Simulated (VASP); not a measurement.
# Fe3PO7 (Grattarolaite): cell size against the level of theory, part 4 of 6

Aim: relax Fe3PO7 (Grattarolaite) at several levels and hold each cell against experiment. The start is a cell from a database of measured crystal structures.

VASP 6.6.1, plane waves and PAW; the level of theory is named at each step.

Still holding for the runs below: The magnetic state follows from one typed start and may not be the lowest. Experiment finds antiferromagnetic order in this phase (below 164 K, arxiv:1707.07433), so this ferromagnetic run describes another state.

So far. Step 2 (Relaxation with LDA): It ends with a largest force of 0.007 eV/Å and a pressure of 0.06 GPa. The volume lies -14.0 % from that of the database's start, which holds the thermal and zero-point expansion of its experiment. That is far more than a functional's usual error. The conventional cell has a = 7.679 and c = 6.415 Å. The moments are lost on the way, which shrinks a magnet's cell; a magnetic solution may have been missed.

### 4. Relaxation with r2SCAN

This step: r2SCAN, spin-polarised from a ferromagnetic start; plane waves and PAW (Fe, P, O) (VASP 6.6.1).

r2SCAN adds the kinetic-energy density, costs more than a GGA and is run with LASPH.

Input file INCAR:

```
SYSTEM = Fe3PO7
PREC = Accurate
ENCUT = 560
EDIFF = 1E-06
NELM = 100
ISMEAR = -1
SIGMA = 0.05
LREAL = .FALSE.
ALGO = Normal
METAGGA = R2SCAN
LASPH = .TRUE.
NBANDS = 58
ISPIN = 2
MAGMOM = 3 3 3 0 0 0 0 0 0 0 0
LMAXMIX = 4
LORBIT = 11
LWAVE = .FALSE.
LCHARG = .FALSE.
KPAR = 8
IBRION = 2
NSW = 60
ISIF = 3
EDIFFG = -0.01
```

Input file POSCAR:

```
Fe3PO7
1.0
    4.0030000000      2.3111331276      2.2876666667
   -4.0030000000      2.3111331276      2.2876666667
    0.0000000000     -4.6222662551      2.2876666667
Fe P O
3 1 7
Direct
    0.5395000000      0.1485000000      0.5395000000
    0.5395000000      0.5395000000      0.1485000000
    0.1485000000      0.5395000000      0.5395000000
    0.0000000000      0.0000000000      0.0000000000
    0.2289000000      0.2289000000      0.2289000000
    0.3895000000      0.7668000000      0.3895000000
    0.3895000000      0.3895000000      0.7668000000
    0.7668000000      0.3895000000      0.3895000000
    0.8330000000      0.1440000000      0.8330000000
    0.8330000000      0.8330000000      0.1440000000
    0.1440000000      0.8330000000      0.8330000000
```

Input file KPOINTS:

```
Automatic mesh
0
Gamma
4 4 4
0 0 0
```

The projector-augmented-wave data sets are Fe, P and O (PBE family, release 64).

Started as:

```
mpirun -np 8 vasp_std
```

What it wrote:

```text
[banner, memory and clock lines left out]
running    8 mpi-ranks, on    1 nodes
[...]
[... a notice as in an earlier step ...]

 [... a notice as in an earlier step ...]

 LDA part: xc-table for (None), standard interpolation
 POSCAR, INCAR and KPOINTS ok, starting setup
[...]
entering main loop
       N       E                     dE             d eps       ncg     rms          rms(c)
DAV:   1     0.836249489748E+03    0.83625E+03   -0.33116E+04  3016   0.142E+03
DAV:   2    -0.157175767125E+02   -0.85197E+03   -0.75862E+03  3150   0.393E+02
DAV:   3    -0.148417328410E+03   -0.13270E+03   -0.12364E+03  3464   0.176E+02
DAV:   4    -0.154456471512E+03   -0.60391E+01   -0.59613E+01  3752   0.405E+01
[...]
DAV:  18    -0.114164694927E+03   -0.32032E-06   -0.43233E-05  4464   0.527E-02    0.974E-03
DAV:  19    -0.114164694469E+03    0.45766E-06   -0.12427E-05  3636   0.199E-02    0.667E-03
DAV:  20    -0.114164694775E+03   -0.30552E-06   -0.31996E-07  1666   0.483E-03
[...]
3 F= -.11420667E+03 E0= -.11420667E+03  d E =-.419770E-01  mag=    15.0000
   4 F= -.11420669E+03 E0= -.11420669E+03  d E =-.419965E-01  mag=    15.0000
   5 F= -.11421025E+03 E0= -.11421024E+03  d E =-.355388E-02  mag=    15.0000
   6 F= -.11421080E+03 E0= -.11421080E+03  d E =-.411068E-02  mag=    15.0000
   7 F= -.11421196E+03 E0= -.11421196E+03  d E =-.115959E-02  mag=    15.0000
   8 F= -.11421224E+03 E0= -.11421223E+03  d E =-.143345E-02  mag=    15.0000
   9 F= -.11421303E+03 E0= -.11421303E+03  d E =-.798751E-03  mag=    15.0000
  10 F= -.11421310E+03 E0= -.11421310E+03  d E =-.863852E-03  mag=    15.0000
  11 F= -.11421337E+03 E0= -.11421337E+03  d E =-.268734E-03  mag=    15.0000
  12 F= -.11421340E+03 E0= -.11421340E+03  d E =-.301648E-03  mag=    15.0000
  13 F= -.11421346E+03 E0= -.11421345E+03  d E =-.542092E-04  mag=    15.0000
  14 F= -.11421346E+03 E0= -.11421346E+03  d E =-.552897E-04  mag=    15.0000
  15 F= -.11421351E+03 E0= -.11421351E+03  d E =-.495627E-04  mag=    15.0000
  16 F= -.11421352E+03 E0= -.11421352E+03  d E =-.670913E-04  mag=    15.0000
  17 F= -.11421353E+03 E0= -.11421353E+03  d E =-.392540E-05  mag=    15.0000
  18 F= -.11421353E+03 E0= -.11421353E+03  d E =-.759689E-05  mag=    15.0000
[...]
reached required accuracy - stopping structural energy minimisation
```

Run time: 19 min. Hardware: 8 MPI ranks of Intel Xeon Platinum 8175M at 2.50GHz (Skylake/Cascade Lake), shared host; peak memory 3.6 GiB; 2.4 h of CPU time.

Parts of OUTCAR (step 4):

```text
  Total       -0.0132577     -0.0132577     -0.0033720      0.0000000     -0.0000000      0.0000000
  in kB       -0.1648642     -0.1648642     -0.0419321      0.0000000     -0.0000000      0.0000000
  external PRESSURE =      -0.1238869 kB  Pullay stress =       0.0000000 kB

 POSITION                                       TOTAL-FORCE (eV/Angst)
 -----------------------------------------------------------------------------------
      1.57380     -0.90863      2.83826         0.006700     -0.003868      0.002070
      0.00000      1.81726      2.83826        -0.000000      0.007736      0.002070
     -1.57380     -0.90863      2.83826        -0.006700     -0.003868      0.002070
     -0.00000      0.00000      0.01060        -0.000000     -0.000000     -0.002498
      0.00000      0.00000      1.57731        -0.000000      0.000000      0.005402
     -1.52881      0.88266      3.54806        -0.001019      0.000588     -0.000957
      0.00000     -1.76532      3.54806        -0.000000     -0.001177     -0.000957
      1.52881      0.88266      3.54806         0.001019      0.000588     -0.000957
      2.76061     -1.59384      4.16031         0.004549     -0.002626     -0.002081
      0.00000      3.18768      4.16031        -0.000000      0.005253     -0.002081
     -2.76061     -1.59384      4.16031        -0.004549     -0.002626     -0.002081
 -----------------------------------------------------------------------------------
    total drift:                                0.000000     -0.000000     -0.002566

  FREE ENERGIE OF THE ION-ELECTRON SYSTEM (eV)
  ---------------------------------------------------
  free  energy   TOTEN  =      -114.2135308563 eV

  energy  without entropy=     -114.2135299370  energy(sigma->0) =     -114.21353040

 magnetization (x)
# of ion       s       p       d       tot
------------------------------------------
    1        0.027   0.063   4.076   4.167
    2        0.027   0.063   4.076   4.167
    3        0.027   0.063   4.076   4.167
    4        0.010   0.022   0.000   0.031
    5        0.020   0.157   0.000   0.177
    6        0.024   0.411   0.000   0.436
    7        0.024   0.411   0.000   0.436
    8        0.024   0.411   0.000   0.436
    9        0.014   0.134   0.000   0.148
   10        0.014   0.134   0.000   0.148
   11        0.014   0.134   0.000   0.148
--------------------------------------------------
tot          0.226   2.005  12.228  14.458

[... 2 parts as in an earlier step ...]

[... 2 further parts left out ...]
[key lines of the parts left out:]
E-fermi :   2.6427
```

Relaxation path:

| step | energy less that of the first step (eV) | largest force (eV/Å) | pressure (GPa) | volume (Å³) |
| --- | --- | --- | --- | --- |
| 1 | 0.0000 | 1.0712 | 3.69 | 126.99 |
| 2 | 0.2151 | 2.5855 | -6.09 | 131.94 |
| 3 | -0.0420 | 0.1755 | 0.57 | 128.33 |
| 4 | -0.0420 | 0.1605 | 0.62 | 128.31 |
| 5 | -0.0456 | 0.3059 | -0.48 | 129.21 |
| 6 | -0.0461 | 0.1993 | -0.19 | 128.96 |
| 7 | -0.0473 | 0.2090 | -0.17 | 129.07 |
| 8 | -0.0475 | 0.0841 | -0.14 | 129.04 |
| 9 | -0.0483 | 0.0435 | 0.02 | 128.93 |
| 10 | -0.0484 | 0.0342 | 0.02 | 128.89 |
| 11 | -0.0487 | 0.0220 | 0.02 | 128.88 |
| 12 | -0.0487 | 0.0191 | 0.02 | 128.88 |
| 13 | -0.0488 | 0.0271 | -0.09 | 128.91 |
| 14 | -0.0488 | 0.0175 | -0.07 | 128.90 |
| 15 | -0.0488 | 0.0131 | -0.01 | 128.87 |
| 16 | -0.0488 | 0.0124 | 0.03 | 128.84 |
| 17 | -0.0488 | 0.0140 | -0.01 | 128.84 |
| 18 | -0.0488 | 0.0080 | -0.01 | 128.84 |

| conventional cell, symmetrised | before | after | change |
| --- | --- | --- | --- |
| a (Å) | 8.006 | 8.040 | +0.4 % |
| b (Å) | 8.006 | 8.040 | +0.4 % |
| c (Å) | 6.863 | 6.905 | +0.6 % |
| volume (Å³/atom) | 11.54 | 11.71 | +1.5 % |

The atoms that moved most (Å, as changes of fractional coordinates times the final cell):

| atom | dx | dy | dz | length |
| --- | --- | --- | --- | --- |
| O7 | 0.000 | -0.014 | -0.010 | 0.017 |
| O6 | -0.012 | 0.007 | -0.010 | 0.017 |
| O8 | 0.012 | 0.007 | -0.010 | 0.017 |
| Fe2 | 0.000 | 0.002 | 0.013 | 0.013 |
| Fe1 | 0.002 | -0.001 | 0.013 | 0.013 |
| Fe3 | -0.002 | -0.001 | 0.013 | 0.013 |
| O10 | 0.000 | -0.010 | -0.006 | 0.012 |
| O11 | 0.009 | 0.005 | -0.006 | 0.012 |

The relaxed structure:

```cif
data_structure
_symmetry_space_group_name_H-M 'P 1'
_symmetry_Int_Tables_number 1
_cell_length_a 5.1811
_cell_length_b 5.1811
_cell_length_c 5.1811
_cell_angle_alpha 101.769
_cell_angle_beta 101.769
_cell_angle_gamma 101.769
_cell_volume 128.84
loop_
_atom_site_label
_atom_site_type_symbol
_atom_site_fract_x
_atom_site_fract_y
_atom_site_fract_z
_atom_site_occupancy
Fe1 Fe 0.54155 0.15005 0.54155 1
Fe2 Fe 0.54155 0.54155 0.15005 1
Fe3 Fe 0.15005 0.54155 0.54155 1
P4 P 0.00154 0.00154 0.00154 1
O5 O 0.22843 0.22843 0.22843 1
O6 O 0.38707 0.76739 0.38707 1
O7 O 0.38707 0.38707 0.76739 1
O8 O 0.76739 0.38707 0.38707 1
O9 O 0.83143 0.14469 0.83143 1
O10 O 0.83143 0.83143 0.14469 1
O11 O 0.14469 0.83143 0.83143 1
```

It ends at 11.71 Å³/atom, +1.5 % from the start, with -0.01 GPa left. The conventional cell has a = 8.040 and c = 6.905 Å. The largest moment is 4.17 μB.

### 5. Relaxation with r2SCAN + rVV10

This step: r2SCAN with rVV10, spin-polarised from a ferromagnetic start; plane waves and PAW (Fe, P, O) (VASP 6.6.1).

LUSE_VDW switches on a nonlocal correlation term for dispersion.

Edit INCAR of step 4 so:

```diff
@@ -10,2 +10,6 @@
 METAGGA = R2SCAN
+LUSE_VDW = .TRUE.
+IVDW_NL = 2
+BPARAM = 11.95
+CPARAM = 0.0093
 LASPH = .TRUE.
```

POSCAR is that of step 4.

KPOINTS is that of step 4.

Started as:

```
mpirun -np 8 vasp_std
```

What it wrote:

```text
[banner, memory and clock lines left out]
running    8 mpi-ranks, on    1 nodes
[...]
[... a notice as in an earlier step ...]

|                                                                             |
|               ----> ADVICE to this user running VASP <----                  |
|                                                                             |
|     You have switched on vdW-DFT.                                           |
|     This routine was written and supplied by Jiri Klimes. We recommend      |
|     that you carefully read and cite the following publications:            |
|       J. Klimes, D.R. Bowler, A. Michelides                                 |
|          J. Phys.: Cond Matt. 22 022201 (2010)                              |
|       J. Klimes, D.R. Bowler, A. Michelides                                 |
|          Phys. Rev. B. 83, 195131 (2011)                                    |
|     and references therein.                                                 |
[...]
6 F= -.11213946E+03 E0= -.11213946E+03  d E =-.264393E-02  mag=    15.0000
   7 F= -.11214137E+03 E0= -.11214137E+03  d E =-.191648E-02  mag=    15.0000
   8 F= -.11214137E+03 E0= -.11214137E+03  d E =-.191677E-02  mag=    15.0000
   9 F= -.11214246E+03 E0= -.11214246E+03  d E =-.108198E-02  mag=    15.0000
  10 F= -.11214280E+03 E0= -.11214280E+03  d E =-.142236E-02  mag=    15.0000
  11 F= -.11214281E+03 E0= -.11214281E+03  d E =-.143201E-02  mag=    15.0000
  12 F= -.11214306E+03 E0= -.11214306E+03  d E =-.257712E-03  mag=    15.0000
  13 F= -.11214306E+03 E0= -.11214306E+03  d E =-.257647E-03  mag=    15.0000
  14 F= -.11214312E+03 E0= -.11214312E+03  d E =-.583392E-04  mag=    15.0000
  15 F= -.11214315E+03 E0= -.11214315E+03  d E =-.876662E-04  mag=    15.0000
  16 F= -.11214315E+03 E0= -.11214315E+03  d E =-.861278E-04  mag=    15.0000
  17 F= -.11214315E+03 E0= -.11214315E+03  d E =-.866223E-04  mag=    15.0000
  18 F= -.11214322E+03 E0= -.11214322E+03  d E =-.709304E-04  mag=    15.0000
  19 F= -.11214323E+03 E0= -.11214323E+03  d E =-.782189E-04  mag=    15.0000
  20 F= -.11214323E+03 E0= -.11214323E+03  d E =0.209781E-05  mag=    15.0000
  21 F= -.11214324E+03 E0= -.11214324E+03  d E =-.121970E-04  mag=    15.0000
[...]
reached required accuracy - stopping structural energy minimisation
```

The job ended after 44 min (8 MPI ranks; peak memory 5.5 GiB).

From OUTCAR (step 5):

```text
  Total       -0.0052404     -0.0052404      0.0248936      0.0000000      0.0000000      0.0000000
  in kB       -0.0657047     -0.0657047      0.3121194      0.0000000      0.0000000      0.0000000
  external PRESSURE =       0.0602367 kB  Pullay stress =       0.0000000 kB

 POSITION                                       TOTAL-FORCE (eV/Angst)
 -----------------------------------------------------------------------------------
      1.57034     -0.90664      2.83068         0.002637     -0.001522     -0.000084
      0.00000      1.81328      2.83068         0.000000      0.003045     -0.000084
     -1.57034     -0.90664      2.83068        -0.002637     -0.001522     -0.000084
      0.00000      0.00000      0.01523         0.000000      0.000000      0.003289
      0.00000      0.00000      1.58135         0.000000      0.000000      0.002496
     -1.52705      0.88164      3.53928         0.002029     -0.001172     -0.000792
      0.00000     -1.76329      3.53928         0.000000      0.002343     -0.000792
      1.52705      0.88164      3.53928        -0.002029     -0.001172     -0.000792
      2.74572     -1.58524      4.16258         0.001752     -0.001012     -0.001051
      0.00000      3.17048      4.16258         0.000000      0.002023     -0.001051
     -2.74572     -1.58524      4.16258        -0.001752     -0.001012     -0.001051
 -----------------------------------------------------------------------------------
    total drift:                               -0.000000     -0.000000      0.002079

  FREE ENERGIE OF THE ION-ELECTRON SYSTEM (eV)
  ---------------------------------------------------
  free  energy   TOTEN  =      -112.1432411106 eV

  energy  without entropy=     -112.1432399954  energy(sigma->0) =     -112.14324055

 magnetization (x)
# of ion       s       p       d       tot
------------------------------------------
    1        0.028   0.064   4.076   4.167
    2        0.028   0.064   4.076   4.167
    3        0.028   0.064   4.076   4.167
    4        0.010   0.022   0.000   0.032
    5        0.020   0.159   0.000   0.179
    6        0.024   0.410   0.000   0.435
    7        0.024   0.410   0.000   0.435
    8        0.024   0.410   0.000   0.435
    9        0.014   0.133   0.000   0.147
   10        0.014   0.133   0.000   0.147
   11        0.014   0.133   0.000   0.147
--------------------------------------------------
tot          0.227   2.003  12.227  14.457

[... 2 parts as in an earlier step ...]

[... 2 further parts left out ...]
[key lines of the parts left out:]
E-fermi :   2.7312
```

The steps of the relaxation:

| step | energy less that of the first step (eV) | largest force (eV/Å) | pressure (GPa) | volume (Å³) |
| --- | --- | --- | --- | --- |
| 1 | 0.0000 | 1.1305 | 2.62 | 126.99 |
| 2 | 0.2062 | 2.5974 | -5.40 | 130.49 |
| 3 | -0.0361 | 0.1402 | 0.15 | 127.91 |
| 4 | -0.0361 | 0.1337 | 0.17 | 127.89 |
| 5 | -0.0386 | 0.2814 | -0.30 | 128.17 |
| 6 | -0.0387 | 0.2051 | -0.20 | 128.12 |
| 7 | -0.0406 | 0.1135 | -0.09 | 128.09 |
| 8 | -0.0406 | 0.1222 | -0.09 | 128.09 |
| 9 | -0.0417 | 0.0765 | -0.03 | 127.99 |
| 10 | -0.0421 | 0.0563 | -0.02 | 127.92 |
| 11 | -0.0421 | 0.0640 | -0.02 | 127.90 |
| 12 | -0.0423 | 0.0475 | -0.01 | 127.85 |
| 13 | -0.0423 | 0.0490 | -0.01 | 127.84 |
| 14 | -0.0424 | 0.0530 | 0.01 | 127.80 |
| 15 | -0.0424 | 0.0232 | 0.02 | 127.82 |
| 16 | -0.0424 | 0.0178 | 0.01 | 127.82 |
| 17 | -0.0424 | 0.0180 | 0.00 | 127.82 |
| 18 | -0.0425 | 0.0108 | -0.01 | 127.80 |
| 19 | -0.0425 | 0.0176 | -0.01 | 127.79 |
| 20 | -0.0425 | 0.0201 | 0.05 | 127.77 |
| 21 | -0.0425 | 0.0033 | 0.01 | 127.78 |

| conventional cell, symmetrised | before | after | change |
| --- | --- | --- | --- |
| a (Å) | 8.006 | 8.011 | +0.1 % |
| b (Å) | 8.006 | 8.011 | +0.1 % |
| c (Å) | 6.863 | 6.898 | +0.5 % |
| volume (Å³/atom) | 11.54 | 11.62 | +0.6 % |

The atoms that moved most (Å, as changes of fractional coordinates times the final cell):

| atom | dx | dy | dz | length |
| --- | --- | --- | --- | --- |
| O6 | -0.016 | 0.009 | -0.015 | 0.024 |
| O8 | 0.016 | 0.009 | -0.015 | 0.024 |
| O7 | 0.000 | -0.018 | -0.015 | 0.024 |
| O9 | -0.014 | 0.008 | 0.001 | 0.016 |
| O11 | 0.014 | 0.008 | 0.001 | 0.016 |
| O10 | 0.000 | -0.016 | 0.001 | 0.016 |
| P4 | 0.000 | 0.000 | 0.015 | 0.015 |
| Fe1 | 0.004 | -0.002 | 0.008 | 0.010 |

Final coordinates:

```
Fe P O
1.0
     4.00539    2.31251    2.29931
    -4.00539    2.31251    2.29931
     0.00000   -4.62502    2.29931
Fe P O
3 1 7
Direct
  0.54105 0.14899 0.54105
  0.54105 0.54105 0.14899
  0.14899 0.54105 0.54105
  0.00221 0.00221 0.00221
  0.22925 0.22925 0.22925
  0.38601 0.76726 0.38601
  0.38601 0.38601 0.76726
  0.76726 0.38601 0.38601
  0.83196 0.14645 0.83196
  0.83196 0.83196 0.14645
  0.14645 0.83196 0.83196
```

It ends at 11.62 Å³/atom, +0.6 % from the start, with 0.01 GPa left. The conventional cell has a = 8.011 and c = 6.898 Å. The largest moment is 4.17 μB. Against plain r2SCAN, the dispersion term moves a by -0.4 % and c by -0.1 %.

(Part 4 of 6 ends here.)

[Lines on the potential files, build, host, timing and source positions are cut from VASP's logs without a mark.]

[Logs are printed without paths, hosts, clocks, repeated set-up lines and the standing remarks that a program may print on its own settings, such as how far it seeks lower states.]

[Hosts, paths, dates, database ids (printed as entryN), source tags and the programs' standing remarks are cut or masked in the printed files.]

[A measured line is paired with the nearest computed mode of its activity, which favours agreement.]

[In band tables of VASP the shares of atoms and orbitals are scaled to a sum of 1 inside the atoms' spheres.]
